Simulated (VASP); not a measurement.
# GaIr (R-3m) in VASP: further runs

GaIr is run at these levels: r2SCAN; tasks: single point.

Everything below comes from runs of VASP 6.6.1. Logs are shortened: lines on timing, memory, paths and dates and some standing lists are left out, and cuts for length are marked.

## (1) The cell of the first run

The structure is trigonal, space group R-3m (No. 166). The conventional cell has a = 5.353 Å, b = 5.353 Å, c = 3.278 Å, α = 90.00°, β = 90.00°, γ = 120.00°. Within 2.2 Å of Ga (site symmetry -3m) lie 2 Ir at 1.64 Å. Within 2.2 Å of Ir (site symmetry -3m) lie 2 Ga at 1.64 Å.

## (2) Single point, r2SCAN

The input, POSCAR:

```
GaIr
1.0
    3.1540023616     -0.6308004723     -0.6308004723
   -0.6308004723      3.1540023616     -0.6308004723
   -0.6308004723     -0.6308004723      3.1540023616
Ga Ir
1 1
Direct
    0.0000000000      0.0000000000      0.0000000000
    0.5000000000      0.5000000000      0.5000000000
```

The input, INCAR.step1:

```
ALGO = Normal
EDIFF = 1E-4
ENCUT = 520
GGA = PE
ISMEAR = 0
LASPH = T
LCHARG = F
LREAL = F
LWAVE = T
NBANDS = 18
NELM = 60
PREC = Accurate
SIGMA = 0.15
```

The input, INCAR.step2:

```
ALGO = Normal
EDIFF = 1E-6
ENCUT = 520
ISIF = 2
ISMEAR = 0
ISTART = 1
LASPH = T
LCHARG = F
LMIXTAU = T
LREAL = F
LWAVE = F
METAGGA = R2SCAN
NBANDS = 18
NELM = 60
PREC = Accurate
SIGMA = 0.15
```

The input, KPOINTS:

```
k-points
0
Gamma
  18 18 18
```

Potentials or basis: VASP PAW PBE potentials, release 64 (Ga_d, Ir).

Run with:

```bash
$ cat potpaw_PBE.64/Ga_d/POTCAR potpaw_PBE.64/Ir/POTCAR > POTCAR
$ cp INCAR.step1 INCAR
$ mpirun -np 1 vasp_std > vasp.out
$ cp INCAR.step2 INCAR
$ mpirun -np 1 vasp_std > vasp.out
```

OUTCAR:

```text
EDIFF = 1E-6
   ENCUT = 520
   ISIF = 2
   ISMEAR = 0
   ISTART = 1
   LASPH = T
   LREAL = F
   METAGGA = R2SCAN
   NELM = 60
   PREC = Accurate

 ion  position               nearest neighbor table
   1  0.000  0.000  0.000-   2 1.64   2 1.64   2 3.14   2 3.14   2 3.14   2 3.14   2 3.14   2 3.14

   2  0.500  0.500  0.500-   1 1.64   1 1.64   1 3.14   1 3.14   1 3.14   1 3.14   1 3.14   1 3.14

  LATTYP: Found a body centered cubic cell.
 ALAT       =     3.7848028339

  Lattice vectors:

 A1 = (   3.1540023616,  -0.6308004723,  -0.6308004723)
 A2 = (  -0.6308004723,   3.1540023616,  -0.6308004723)
 A3 = (  -0.6308004723,  -0.6308004723,   3.1540023616)

Analysis of symmetry for initial positions (statically):
=====================================================================
 Subroutine PRICEL returns:
 Original cell was already a primitive cell.

 Routine SETGRP: Setting up the symmetry group for a
 body centered cubic supercell.

 Subroutine GETGRP returns: Found 12 space group operations
 (whereof 12 operations were pure point group operations)
 out of a pool of 48 trial point group operations.

The static configuration has the point symmetry D_3d.

Analysis of symmetry for dynamics (positions and initial velocities):
=====================================================================
 Subroutine PRICEL returns:
 Original cell was already a primitive cell.

 Routine SETGRP: Setting up the symmetry group for a
 body centered cubic supercell.

 Subroutine GETGRP returns: Found 12 space group operations
 (whereof 12 operations were pure point group operations)
 out of a pool of 48 trial point group operations.

The dynamic configuration has the point symmetry D_3d.

 Subroutine INISYM returns: Found 12 space group operations
 (whereof 12 operations are pure point group operations),
 and found     1 'primitive' translations

----------------------------------------------------------------------------------------

                                     Primitive cell

  volume of cell :      27.1081

  direct lattice vectors                    reciprocal lattice vectors
     3.154002362 -0.630800472 -0.630800472     0.352286075  0.088071519  0.088071519
    -0.630800472  3.154002362 -0.630800472     0.088071519  0.352286075  0.088071519
    -0.630800472 -0.630800472  3.154002362     0.088071519  0.088071519  0.352286075

  length of vectors
     3.277735402  3.277735402  3.277735402     0.373655808  0.373655808  0.373655808

  position of ions in fractional coordinates (direct lattice)
     0.000000000  0.000000000  0.000000000
     0.500000000  0.500000000  0.500000000

  ion indices of the primitive-cell ions
   primitive index   ion index
                 1           1
                 2           2

----------------------------------------------------------------------------------------

 KPOINTS: k-points

Automatic generation of k-mesh.
 Grid dimensions read from file:
 generate k-points for:   18   18   18

 Generating k-lattice:

  Cartesian coordinates                     Fractional coordinates (reciprocal lattice)
     0.019571449  0.004892862  0.004892862     0.055555556  0.000000000  0.000000000
     0.004892862  0.019571449  0.004892862     0.000000000  0.055555556  0.000000000
     0.004892862  0.004892862  0.019571449     0.000000000  0.000000000  0.055555556

  Length of vectors
     0.020758656  0.020758656  0.020758656

  Shift w.r.t. Gamma in fractional coordinates (k-lattice)
     0.000000000  0.000000000  0.000000000

 Subroutine IBZKPT returns following result:
 ===========================================

 Found    580 irreducible k-points:

 Following reciprocal coordinates:
            Coordinates               Weight
  0.000000  0.000000  0.000000      1.000000
  0.055556  0.000000  0.000000      6.000000
  0.055556  0.000000 -0.055556      6.000000
  0.111111  0.000000  0.000000      6.000000
  0.111111  0.000000 -0.111111      6.000000
  0.166667  0.000000  0.000000      6.000000
[... 16 lines left out ...]
  0.111111  0.055556  0.000000     12.000000
  0.166667  0.000000 -0.111111     12.000000
 [... further k-points ...]
   k-points           NKPTS =    580   k-points in BZ     NKDIM =    580   number of bands    NBANDS=     18
   number of dos      NEDOS =    301   number of ions     NIONS =      2
   total plane-waves  NPLWV =  13824
   dimension x,y,z NGX =    24 NGY =   24 NGZ =   24
   dimension x,y,z NGXF=    48 NGYF=   48 NGZF=   48
   ions per type =               1   1
   NGX,Y,Z   is equivalent  to a cutoff of  12.17, 12.17, 12.17 a.u.
   NGXF,Y,Z  is equivalent  to a cutoff of  24.35, 24.35, 24.35 a.u.
 SYSTEM =  unknown system
   PREC   = accura    normal or accurate (medium, high low for compatibility)
   ISTART =      1    job   : 0-new  1-cont  2-samecut
   ICHARG =      0    charge: 1-file 2-atom 10-const
   ISPIN  =      1    spin polarized calculation?
   LNONCOLLINEAR =      F non collinear calculations
   LSORBIT =      F    spin-orbit coupling
   LASPH  =      T    aspherical Exc in radial PAW
   ENCUT  =  520.0 eV  38.22 Ry    6.18 a.u.   6.09  6.09  6.09*2*pi/ulx,y,z
   NELM   =     60;   NELMIN=  2; NELMDL=  0     # of ELM steps
   EDIFF  = 0.1E-05   stopping-criterion for ELM
   LREAL  =      F    real-space projection
   EDIFFG = 0.1E-04   stopping-criterion for IOM
   NSW    =      0    number of steps for IOM
   IBRION =     -1    ionic relax: 0-MD 1-quasi-New 2-CG
   NFREE  =      0    steps in history (QN), initial steepest desc. (CG)
   ISIF   =      2    stress and relaxation
   ISYM   =      2    0-nonsym 1-usesym 2-fastsym
   POTIM  = 0.5000    time-step for ionic-motion
   TEBEG  =    0.0;   TEEND  =   0.0 temperature during run
   PSTRESS=    0.0 pullay stress
   NELECT =      22.0000    total number of electrons
   NUPDOWN=      -1.0000    fix difference up-down
   EMIN   =  10.00;   EMAX   =-10.00  energy-range for DOS
   EFERMI =   0.00;   METHOD = LEGACY
   ISMEAR =     0;   SIGMA  =   0.15  broadening in eV -4-tet -1-fermi 0-gaus
   EFERMI_NEDOS =   21; number of points for ismear=-14 and -15
   IALGO  =     38    algorithm
   IMIX   =      4    mixing-type and parameters
     AMIX     =   0.40;   BMIX     =  1.00
     AMIX_MAG =   1.60;   BMIX_MAG =  1.00
  volume/ion in A,a.u.               =      13.55        91.47
  Fermi-wavevector in a.u.,A,eV,Ry     =   1.527035  2.885679 31.726574  2.331837
  Thomas-Fermi vector in A             =   2.634987
   LORBIT       =      0    0 simple, 1 ext, 2 COOP (PROOUT), +10 PAW based schemes
   METAGGA = R2SCAN    functional components
   LHFCALC =     F    Hartree Fock is set to
   AEXX    =    0.0000 exact exchange contribution
   IVDW    =     0    specifies the selected vdW correction
   LEPSILON=     F    determine dielectric tensor
   LRPA    =     F    only Hartree local field effects (RPA)
 non-spin polarized calculation
 Gauss-broadening in eV      SIGMA  =   0.15
  energy-cutoff  :      520.00
  volume of cell :       27.11
 maximum number of plane-waves:       746
   NGX = 13   NGY = 13   NGZ = 13

 number of electron      22.0000002 magnetization

 Free energy of the ion-electron system (eV)
  ---------------------------------------------------
  ext. energy  EPLUGINS =         0.00000000
  ---------------------------------------------------
  free energy    TOTEN  =       -43.03383879 eV

  energy without entropy =      -43.02099473  energy(sigma->0) =      -43.02741676

 E-fermi :   9.2848     XC(G=0): -14.1906

 val. band max:        9.2846524007   @ k =   0.3889   0.0556   0.0556
 cond. band min:       9.2887893029   @ k =   0.1111  -0.1111   0.4444
 fundamental gap:      0.0041369021
 Fermi energy:         9.2847838240

 k-point     1 :       0.0000    0.0000    0.0000
  band No.  band energies     occupation
      1     -11.5495      2.00000
      2     -10.2390      2.00000
      3     -10.2390      2.00000
      4      -8.0014      2.00000
      5      -8.0014      2.00000
      6      -2.8571      2.00000
[... 10 lines left out ...]
     17      24.2500      0.00000
     18      25.2838      0.00000

 k-point     2 :       0.0556    0.0000    0.0000
  band No.  band energies     occupation
      1     -11.4942      2.00000
      2     -10.2120      2.00000
      3     -10.2113      2.00000
      4      -8.0006      2.00000
      5      -7.9979      2.00000
      6      -2.7748      2.00000
[... 10 lines left out ...]
     17      23.6358      0.00000
     18      25.7502      0.00000

 k-point     3 :       0.0556    0.0000   -0.0556
  band No.  band energies     occupation
      1     -11.5494      2.00000
      2     -10.2383      2.00000
      3     -10.2362      2.00000
      4      -8.0029      2.00000
      5      -7.9976      2.00000
      6      -2.7860      2.00000
[... 10 lines left out ...]
     17      23.9698      0.00000
     18      25.6974      0.00000

 k-point     4 :       0.1111    0.0000    0.0000
  band No.  band energies     occupation
      1     -11.3336      2.00000
      2     -10.1330      2.00000
      3     -10.1306      2.00000
      4      -7.9983      2.00000
      5      -7.9878      2.00000
      6      -2.5274      2.00000
[... 10 lines left out ...]
     17      22.7846      0.00000
     18      26.2858      0.00000

 k-point     5 :       0.1111    0.0000   -0.1111
  band No.  band energies     occupation
      1     -11.5489      2.00000
      2     -10.2364      2.00000
      3     -10.2282      2.00000
      4      -8.0072      2.00000
      5      -7.9864      2.00000
      6      -2.5755      2.00000
[... 10 lines left out ...]
     17      23.5178      0.00000
     18      26.3617      0.00000

 k-point     6 :       0.1667    0.0000    0.0000
  band No.  band energies     occupation
      1     -11.0846      2.00000
      2     -10.0086      2.00000
      3     -10.0039      2.00000
      4      -7.9947      2.00000
      5      -7.9724      2.00000
      6      -2.1141      2.00000
[... 10 lines left out ...]
     17      22.6256      0.00000
     18      26.7189      0.00000

 k-point     7 :       0.1667    0.0000   -0.1667
  band No.  band energies     occupation
      1     -11.5484      2.00000
      2     -10.2337      2.00000
      3     -10.2161      2.00000
      4      -8.0143      2.00000
      5      -7.9693      2.00000
      6      -2.2354      2.00000
[... 10 lines left out ...]
     17      23.1361      0.00000
     18      27.0136      0.00000

 k-point     8 :       0.2222    0.0000    0.0000
  band No.  band energies     occupation
      1     -10.7741      2.00000
      2      -9.8494      2.00000
      3      -9.8429      2.00000
      4      -7.9901      2.00000
      5      -7.9535      2.00000
      6      -1.5372      2.00000
[... 10 lines left out ...]
     17      23.2172      0.00000
     18      27.0083      0.00000
[... 229 lines left out ...]
     17      24.5157      0.00000
     18      26.8242      0.00000

 k-point    20 :       0.0556    0.0556    0.0000
  band No.  band energies     occupation
      1     -11.3339      2.00000
      2     -10.1352      2.00000
      3     -10.1318      2.00000
      4      -7.9944      2.00000
      5      -7.9941      2.00000
      6      -2.5971      2.00000
[... 10 lines left out ...]
     17      22.6094      0.00000
     18      26.6144      0.00000

 k-point    21 :       0.1111    0.0000   -0.0556
  band No.  band energies     occupation
      1     -11.4938      2.00000
      2     -10.2104      2.00000
      3     -10.2062      2.00000
      4      -8.0037      2.00000
      5      -7.9902      2.00000
      6      -2.6340      2.00000
[... 10 lines left out ...]
     17      23.3570      0.00000
     18      26.0373      0.00000

 k-point    22 :       0.1111   -0.0556   -0.0556
  band No.  band energies     occupation
      1     -11.5491      2.00000
      2     -10.2370      2.00000
      3     -10.2309      2.00000
      4      -8.0055      2.00000
      5      -7.9903      2.00000
      6      -2.6451      2.00000
[... 10 lines left out ...]
     17      23.9043      0.00000
     18      26.3002      0.00000

 k-point    23 :       0.1111    0.0556    0.0000
  band No.  band energies     occupation
      1     -11.0854      2.00000
      2     -10.0127      2.00000
      3     -10.0062      2.00000
      4      -7.9892      2.00000
      5      -7.9821      2.00000
      6      -2.2487      2.00000
[... 10 lines left out ...]
     17      21.9394      0.00000
     18      26.9772      0.00000

 k-point    24 :       0.1667    0.0000   -0.1111
  band No.  band energies     occupation
      1     -11.4932      2.00000
      2     -10.2080      2.00000
      3     -10.1960      2.00000
      4      -8.0092      2.00000
      5      -7.9761      2.00000
      6      -2.3584      2.00000
[... 10 lines left out ...]
     17      23.4558      0.00000
     18      26.8443      0.00000

 [... further k-points ...]

------------------------ aborting loop because EDIFF is reached ----------------------------------------

  FORCE on cell =-STRESS in cart. coord.  units (eV):
  Direction    XX          YY          ZZ          XY          YZ          ZX
  --------------------------------------------------------------------------------------
  -------------------------------------------------------------------------------------
  Total       42.8646083     42.8646083     42.8646083     43.9698679     43.9698679     43.9698679
  in kB     2533.4343621   2533.4343621   2533.4343621   2598.7587147   2598.7587147   2598.7587147
  external PRESSURE =    2533.4343621 kB  Pullay stress =       0.0000000 kB

 VOLUME and BASIS-vectors are now :
 -----------------------------------------------------------------------------
  energy-cutoff  :      520.00
  volume of cell :       27.11
      direct lattice vectors                 reciprocal lattice vectors
     3.154002362 -0.630800472 -0.630800472     0.352286075  0.088071519  0.088071519
    -0.630800472  3.154002362 -0.630800472     0.088071519  0.352286075  0.088071519
    -0.630800472 -0.630800472  3.154002362     0.088071519  0.088071519  0.352286075

 POSITION                                       TOTAL-FORCE (eV/Angst)
 -----------------------------------------------------------------------------------
      0.00000      0.00000      0.00000         0.000000     -0.000000      0.000000
      0.94620      0.94620      0.94620        -0.000000      0.000000     -0.000000
 -----------------------------------------------------------------------------------
    total drift:                                0.000000      0.000000     -0.000000

  FREE ENERGIE OF THE ION-ELECTRON SYSTEM (eV)
  ---------------------------------------------------
  free  energy   TOTEN  =       -43.0338387903 eV

  energy  without entropy=      -43.0209947292  energy(sigma->0) =      -43.02741676
```

Wall time 8.3 min (1 thread of Intel Xeon Platinum 8259CL at 2.50GHz (Skylake/Cascade Lake), shared host); peak memory 0.4 GiB.

Results:

* Free energy: -43.0338 eV
* Pressure: 253.3 GPa
* Band gap on the k mesh: zero (bands 11 and 12 overlap by 0.79 eV)

Stress tensor (GPa, compression positive):
```
253.34 259.88 259.88
259.88 253.34 259.88
259.88 259.88 253.34
```

Caveat: atoms lie so close that the PAW spheres overlap strongly, which falsifies energies and pressures; the cell stands under pressure; the PAW data sets were made with another functional, which shifts forces and pressure a little; spin-orbit coupling is left out, which moves the levels of the heavy elements.

## (3) Single point, r2SCAN

The input, POSCAR:

```
GaIr
1.0
    3.0417850070     -0.3255046686     -0.3255046686
   -0.3255046686      3.0417850070     -0.3255046686
   -0.3255046686     -0.3255046686      3.0417850070
Ga Ir
1 1
Direct
    0.0000000000      0.0000000000      0.0000000000
    0.5000000000      0.5000000000      0.5000000000
```

The input, INCAR.step1:

```
  ALGO = Normal
  EDIFF = 1E-4
  ENCUT = 520
  GGA = PE
  ISMEAR = 0
  LASPH = T
  LCHARG = F
  LREAL = F
  LWAVE = T
  NBANDS = 18
  NELM = 60
  PREC = Accurate
  SIGMA = 0.15
```

The input, INCAR.step2:

```
  ALGO = Normal
  EDIFF = 1E-6
  ENCUT = 520
  ISIF = 2
  ISMEAR = 0
  ISTART = 1
  LASPH = T
  LCHARG = F
  LMIXTAU = T
  LREAL = F
  LWAVE = F
  METAGGA = R2SCAN
  NBANDS = 18
  NELM = 60
  PREC = Accurate
  SIGMA = 0.15
```

KPOINTS is that of step 2.

Potentials or basis: VASP PAW PBE potentials, release 64 (Ga_d, Ir).

Run with:

```bash
$ cat potpaw_PBE.64/Ga_d/POTCAR potpaw_PBE.64/Ir/POTCAR > POTCAR
$ cp INCAR.step1 INCAR
$ mpirun -np 1 vasp_std > vasp.out
$ cp INCAR.step2 INCAR
$ mpirun -np 1 vasp_std > vasp.out
```

Run time: 7 min. Hardware: 1 thread of Intel Xeon Platinum 8259CL at 2.50GHz (Skylake/Cascade Lake), shared host; peak memory 0.4 GiB.

Results (log left out):

* Free energy: -61.5851 eV
* Pressure: 61.4 GPa
* Band gap on the k mesh: zero (bands 11 and 12 overlap by 0.89 eV)

Stress tensor (GPa, compression positive):
```
61.35 72.84 72.84
72.84 61.35 72.84
72.84 72.84 61.35
```

Levels at points of the mesh, in eV from the Fermi level:
```csv
k point,band 7,band 8,band 9,band 10,band 11,band 12,band 13,band 14,band 15,band 16
"(0.00, 0.00, 0.00)",-4.85,-4.85,-2.97,-1.82,-1.82,5.08,5.26,5.26,13.31,14.46
"(0.50, 0.00, 0.00)",-8.00,-5.38,-5.33,-2.71,-2.13,0.34,8.05,8.92,10.32,10.56
"(0.50, 0.50, 0.00)",-5.03,-4.68,-3.01,-2.78,-0.78,-0.43,1.99,6.89,7.41,12.99
"(0.50, 0.50, 0.50)",-7.30,-6.85,-2.22,-0.63,-0.63,2.43,2.43,4.38,7.14,7.14
```

Caveat: the cell stands under pressure; the PAW data sets were made with another functional, which shifts forces and pressure a little; spin-orbit coupling is left out, which moves the levels of the heavy elements.
